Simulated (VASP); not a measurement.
# CaMg (Pm-3m) in VASP: relaxation of cell and atoms with r2SCAN

Aim: the relaxation of cell and atoms of CaMg with r2SCAN.

Everything below comes from runs of VASP 6.6.1. Logs are shortened: lines on timing, memory, paths and dates and some standing lists are left out, and cuts for length are marked.

## 1. The cell of the first run

Symmetry: Pm-3m, No. 221, cubic system. Conventional cell: a = 3.714 Å, b = 3.714 Å, c = 3.714 Å, α = 90.00°, β = 90.00°, γ = 90.00°. Within 4.2 Å of Ca (site symmetry m-3m) lie 8 Mg at 3.22 Å and 6 Ca at 3.71 Å. Mg (site symmetry m-3m) has 8 Ca at 3.22 Å and 6 Mg at 3.71 Å within 4.2 Å.

## 2. Relaxation of cell and atoms, r2SCAN, target pressure 12 GPa, at which the enthalpy is minimised

Contents of POSCAR:

```
CaMg
1.0
    3.7137366129      0.0000000000      0.0000000000
    0.0000000000      3.7137366129      0.0000000000
    0.0000000000      0.0000000000      3.7137366129
Ca Mg
1 1
Direct
    0.0000000000      0.0000000000      0.0000000000
    0.5000000000      0.5000000000      0.5000000000
```

Contents of INCAR.step1:

```
SYSTEM = CaMg
ALGO     = Normal         ! electronic algorithm
EDIFF    = 1E-4           ! SCF threshold, eV
ENCUT    = 600            ! plane-wave cutoff, eV
GGA      = PE             ! functional
ISMEAR   = 0              ! smearing method
LASPH    = .TRUE.         ! aspherical terms in the spheres
LCHARG   = .FALSE.        ! write CHGCAR
LREAL    = .FALSE.        ! projectors in reciprocal space
LWAVE    = .TRUE.         ! write WAVECAR
NELM     = 100            ! most SCF steps
PREC     = Accurate       ! precision mode
SIGMA    = 0.1            ! smearing width, eV
```

Contents of INCAR.step2:

```
SYSTEM = CaMg
ALGO     = Normal         ! electronic algorithm
EDIFF    = 1E-7           ! SCF threshold, eV
EDIFFG   = -0.008         ! ionic threshold
ENCUT    = 600            ! plane-wave cutoff, eV
IBRION   = 2              ! ionic algorithm
ISIF     = 3              ! what is computed and relaxed
ISMEAR   = 0              ! smearing method
ISTART   = 1            
LASPH    = .TRUE.         ! aspherical terms in the spheres
LCHARG   = .FALSE.        ! write CHGCAR
LMIXTAU  = .TRUE.       
LREAL    = .FALSE.        ! projectors in reciprocal space
LWAVE    = .FALSE.        ! write WAVECAR
METAGGA  = R2SCAN         ! meta-GGA
NELM     = 100            ! most SCF steps
NSW      = 70             ! ionic steps
PREC     = Accurate       ! precision mode
PSTRESS  = 120.0        
SIGMA    = 0.1            ! smearing width, eV
```

Contents of KPOINTS:

```
k-points
0
G
  12 12 12
  0 0 0
```

Potentials or basis: VASP PAW PBE potentials, release 64 (Ca_sv, Mg).

On the command line:

```
$ cat potpaw_PBE.64/Ca_sv/POTCAR potpaw_PBE.64/Mg/POTCAR > POTCAR
$ cp INCAR.step1 INCAR
$ mpirun -np 1 vasp_std > vasp.out
$ cp INCAR.step2 INCAR
$ mpirun -np 1 vasp_std > vasp.out
```

OUTCAR:

```text
SYSTEM = CaMg
   EDIFF = 1E-7
   EDIFFG = -0.008
   ENCUT = 600
   IBRION = 2
   ISIF = 3
   ISMEAR = 0
   ISTART = 1
   LASPH = .TRUE.
   LREAL = .FALSE.
   METAGGA = R2SCAN
   NELM = 100
   NSW = 70
   PREC = Accurate
   PSTRESS = 120.0

 ion  position               nearest neighbor table
   1  0.000  0.000  0.000-   2 3.22   2 3.22   2 3.22   2 3.22   2 3.22   2 3.22   2 3.22   2 3.22

   2  0.500  0.500  0.500-   1 3.22   1 3.22   1 3.22   1 3.22   1 3.22   1 3.22   1 3.22   1 3.22

  LATTYP: Found a simple cubic cell.
 ALAT       =     3.7137366129

  Lattice vectors:

 A1 = (   3.7137366129,   0.0000000000,   0.0000000000)
 A2 = (   0.0000000000,   3.7137366129,   0.0000000000)
 A3 = (   0.0000000000,   0.0000000000,   3.7137366129)

Analysis of symmetry for initial positions (statically):
=====================================================================
 Subroutine PRICEL returns:
 Original cell was already a primitive cell.

 Routine SETGRP: Setting up the symmetry group for a
 simple cubic supercell.

 Subroutine GETGRP returns: Found 48 space group operations
 (whereof 48 operations were pure point group operations)
 out of a pool of 48 trial point group operations.

The static configuration has the point symmetry O_h .

Analysis of symmetry for dynamics (positions and initial velocities):
=====================================================================
 Subroutine PRICEL returns:
 Original cell was already a primitive cell.

 Routine SETGRP: Setting up the symmetry group for a
 simple cubic supercell.

 Subroutine GETGRP returns: Found 48 space group operations
 (whereof 48 operations were pure point group operations)
 out of a pool of 48 trial point group operations.

The dynamic configuration has the point symmetry O_h .

 Subroutine INISYM returns: Found 48 space group operations
 (whereof 48 operations are pure point group operations),
 and found     1 'primitive' translations

----------------------------------------------------------------------------------------

                                     Primitive cell

  volume of cell :      51.2193

  direct lattice vectors                    reciprocal lattice vectors
     3.713736613  0.000000000  0.000000000     0.269270577  0.000000000  0.000000000
     0.000000000  3.713736613  0.000000000     0.000000000  0.269270577  0.000000000
     0.000000000  0.000000000  3.713736613     0.000000000  0.000000000  0.269270577

  length of vectors
     3.713736613  3.713736613  3.713736613     0.269270577  0.269270577  0.269270577

  position of ions in fractional coordinates (direct lattice)
     0.000000000  0.000000000  0.000000000
     0.500000000  0.500000000  0.500000000

  ion indices of the primitive-cell ions
   primitive index   ion index
                 1           1
                 2           2

----------------------------------------------------------------------------------------

 KPOINTS: k-points

Automatic generation of k-mesh.
 Grid dimensions read from file:
 generate k-points for:   12   12   12

 Generating k-lattice:

  Cartesian coordinates                     Fractional coordinates (reciprocal lattice)
     0.022439215  0.000000000  0.000000000     0.083333333  0.000000000  0.000000000
     0.000000000  0.022439215  0.000000000     0.000000000  0.083333333  0.000000000
     0.000000000  0.000000000  0.022439215     0.000000000  0.000000000  0.083333333

  Length of vectors
     0.022439215  0.022439215  0.022439215

  Shift w.r.t. Gamma in fractional coordinates (k-lattice)
     0.000000000  0.000000000  0.000000000

 Subroutine IBZKPT returns following result:
 ===========================================

 Found     84 irreducible k-points:

 Following reciprocal coordinates:
            Coordinates               Weight
  0.000000  0.000000  0.000000      1.000000
  0.083333  0.000000  0.000000      6.000000
  0.166667  0.000000  0.000000      6.000000
  0.250000  0.000000  0.000000      6.000000
  0.333333  0.000000  0.000000      6.000000
  0.416667  0.000000  0.000000      6.000000
[... 16 lines left out ...]
  0.333333  0.333333  0.000000     12.000000
  0.416667  0.333333  0.000000     24.000000
 [... further k-points ...]
   k-points           NKPTS =     84   k-points in BZ     NKDIM =     84   number of bands    NBANDS=     10
   number of dos      NEDOS =    301   number of ions     NIONS =      2
   total plane-waves  NPLWV =  27000
   dimension x,y,z NGX =    30 NGY =   30 NGZ =   30
   dimension x,y,z NGXF=    60 NGYF=   60 NGZF=   60
   ions per type =               1   1
   NGX,Y,Z   is equivalent  to a cutoff of  13.43, 13.43, 13.43 a.u.
   NGXF,Y,Z  is equivalent  to a cutoff of  26.86, 26.86, 26.86 a.u.
 SYSTEM =  CaMg
   PREC   = accura    normal or accurate (medium, high low for compatibility)
   ISTART =      1    job   : 0-new  1-cont  2-samecut
   ICHARG =      0    charge: 1-file 2-atom 10-const
   ISPIN  =      1    spin polarized calculation?
   LNONCOLLINEAR =      F non collinear calculations
   LSORBIT =      F    spin-orbit coupling
   LASPH  =      T    aspherical Exc in radial PAW
   ENCUT  =  600.0 eV  44.10 Ry    6.64 a.u.   7.42  7.42  7.42*2*pi/ulx,y,z
   NELM   =    100;   NELMIN=  2; NELMDL=  0     # of ELM steps
   EDIFF  = 0.1E-06   stopping-criterion for ELM
   LREAL  =      F    real-space projection
   EDIFFG = -.8E-02   stopping-criterion for IOM
   NSW    =     70    number of steps for IOM
   IBRION =      2    ionic relax: 0-MD 1-quasi-New 2-CG
   NFREE  =      1    steps in history (QN), initial steepest desc. (CG)
   ISIF   =      3    stress and relaxation
   ISYM   =      2    0-nonsym 1-usesym 2-fastsym
   POTIM  = 0.5000    time-step for ionic-motion
   TEBEG  =    0.0;   TEEND  =   0.0 temperature during run
   PSTRESS=  120.0 pullay stress
   NELECT =      12.0000    total number of electrons
   NUPDOWN=      -1.0000    fix difference up-down
   EMIN   =  10.00;   EMAX   =-10.00  energy-range for DOS
   EFERMI =   0.00;   METHOD = LEGACY
   ISMEAR =     0;   SIGMA  =   0.10  broadening in eV -4-tet -1-fermi 0-gaus
   EFERMI_NEDOS =   21; number of points for ismear=-14 and -15
   IALGO  =     38    algorithm
   IMIX   =      4    mixing-type and parameters
     AMIX     =   0.40;   BMIX     =  1.00
     AMIX_MAG =   1.60;   BMIX_MAG =  1.00
  volume/ion in A,a.u.               =      25.61       172.82
  Fermi-wavevector in a.u.,A,eV,Ry     =   1.009232  1.907171 13.858191  1.018548
  Thomas-Fermi vector in A             =   2.142147
   LORBIT       =      0    0 simple, 1 ext, 2 COOP (PROOUT), +10 PAW based schemes
   METAGGA = R2SCAN    functional components
   LHFCALC =     F    Hartree Fock is set to
   AEXX    =    0.0000 exact exchange contribution
   IVDW    =     0    specifies the selected vdW correction
   LEPSILON=     F    determine dielectric tensor
   LRPA    =     F    only Hartree local field effects (RPA)
 conjugate gradient relaxation of ions
 non-spin polarized calculation
 Gauss-broadening in eV      SIGMA  =   0.10
  energy-cutoff  :      600.00
  volume of cell :       51.22
 maximum number of plane-waves:      1743
 NGX is ok and might be reduce to    30
   NGX = 15   NGY = 15   NGZ = 15

--------------------------------------- Ionic step        1  -------------------------------------------

 number of electron      12.0000001 magnetization

 Free energy of the ion-electron system (eV)
  ---------------------------------------------------
  ext. energy  EPLUGINS =         0.00000000
  ---------------------------------------------------
  free energy    TOTEN  =       -11.10100740 eV

  energy without entropy =      -11.09256612  energy(sigma->0) =      -11.09678676

------------------------ aborting loop because EDIFF is reached ----------------------------------------

  FORCE on cell =-STRESS in cart. coord.  units (eV):
  Direction    XX          YY          ZZ          XY          YZ          ZX
  --------------------------------------------------------------------------------------
  -------------------------------------------------------------------------------------
  Total        2.4835790      2.4835790      2.4835790      0.0000000      0.0000000     -0.0000000
  in kB       77.6882377     77.6882377     77.6882377      0.0000000      0.0000000     -0.0000000
  external PRESSURE =     -42.3117623 kB  Pullay stress =     120.0000000 kB
[... 23 lines left out ...]
  enthalpy is  TOTEN    =        -7.2647833701 eV   P V=        3.8362240309

--------------------------------------- Ionic step        2  -------------------------------------------

 number of electron      11.9999999 magnetization

 E-fermi :   3.6084     XC(G=0):  -9.7323

 val. band max:        3.6036995970   @ k =   0.3333   0.3333   0.2500
 cond. band min:       3.6139968686   @ k =   0.5000   0.4167   0.0833
 fundamental gap:      0.0102972716
 Fermi energy:         3.6084229114

 k-point     1 :       0.0000    0.0000    0.0000
  band No.  band energies     occupation
      1     -38.8674      2.00000
      2     -18.9755      2.00000
      3     -18.9755      2.00000
      4     -18.9755      2.00000
      5      -2.5807      2.00000
      6       4.5909      0.00000
      7       4.5909      0.00000
      8       8.7354      0.00000
      9       8.7354      0.00000
     10       8.7354      0.00000
[... 334 lines left out ...]
  enthalpy is  TOTEN    =        -7.3087467574 eV   P V=        3.4728421923

--------------------------------------- Ionic step        3  -------------------------------------------

 number of electron      12.0000002 magnetization

 Free energy of the ion-electron system (eV)
  ---------------------------------------------------
  ext. energy  EPLUGINS =         0.00000000
  ---------------------------------------------------
  free energy    TOTEN  =       -10.87847447 eV

  energy without entropy =      -10.86992159  energy(sigma->0) =      -10.87419803

 E-fermi :   3.4655     XC(G=0):  -9.6345

 val. band max:        3.4530183182   @ k =   0.5000   0.4167   0.0833
 cond. band min:       3.4659084102   @ k =   0.3333   0.3333   0.2500
 fundamental gap:      0.0128900920
 Fermi energy:         3.4654693768

 k-point     1 :       0.0000    0.0000    0.0000
  band No.  band energies     occupation
      1     -39.0685      2.00000
      2     -19.1769      2.00000
      3     -19.1769      2.00000
      4     -19.1769      2.00000
      5      -2.6565      2.00000
      6       4.4813      0.00000
      7       4.4813      0.00000
      8       8.5215      0.00000
      9       8.5215      0.00000
     10       8.5215      0.00000
[... 328 lines left out ...]
  FREE ENERGIE OF THE ION-ELECTRON SYSTEM (eV)
  ---------------------------------------------------
  free  energy   TOTEN  =       -10.8784744671 eV

  energy  without entropy=      -10.8699215894  energy(sigma->0) =      -10.87419803

  enthalpy is  TOTEN    =        -7.3151122507 eV   P V=        3.5633622164

 reached required accuracy - stopping structural energy minimisation
```

It took 5.7 min on 1 thread of Intel Xeon Platinum 8488C (Sapphire Rapids), shared host; peak memory 0.24 GiB.

What came out:

| Item | Value |
| --- | --- |
| Free energy | -10.8785 eV |
| Relaxed volume | 23.79 Å³/atom |
| Relaxed cell | a = 3.624 Å, b = 3.624 Å, c = 3.624 Å, α = 90.00°, β = 90.00°, γ = 90.00° |
| Space group after relaxing (to 0.1 Å) | Pm-3m (No. 221) |
| Energy change on relaxing (the run minimises the enthalpy) | +111.3 meV/atom |
| Ionic steps | 3 |
| Pressure after relaxing | 12.0 GPa |
| Band gap on the k mesh | zero (bands 6 and 7 overlap by 1.63 eV) |

The path:
```tsv
step	energy change (eV)	largest force (eV/Å)	pressure (GPa)	volume (Å³)
1	0.0000	0.0000	7.77	51.22
2	0.3194	0.0000	13.71	46.37
3	0.2225	0.0000	12.01	47.58
```

Final structure:
```xyz
2
Lattice="3.6235 0.0000 0.0000 0.0000 3.6235 0.0000 0.0000 0.0000 3.6235" Properties=species:S:1:pos:R:3 pbc="T T T"
Ca    0.0000    0.0000    0.0000
Mg    1.8118    1.8118    1.8118
```

Levels at points of the mesh, in eV from the Fermi level:
```csv
k point,band 3,band 4,band 5,band 6,band 7,band 8,band 9,band 10
"(0.00, 0.00, 0.00)",-22.64,-22.64,-6.12,1.02,1.02,5.06,5.06,5.06
"(0.50, 0.00, 0.00)",-22.62,-22.62,-3.20,-2.84,2.15,2.94,2.94,5.32
"(0.50, 0.50, 0.00)",-22.81,-22.61,-2.17,-0.20,-0.20,0.64,3.61,3.61
"(0.50, 0.50, 0.50)",-22.78,-22.78,-0.62,-0.62,-0.62,3.00,3.77,3.77
```

Caveat: the cell is relaxed towards a set pressure, so the run minimises the enthalpy, not the energy; the PAW data sets were made with another functional, which shifts forces and pressure a little.
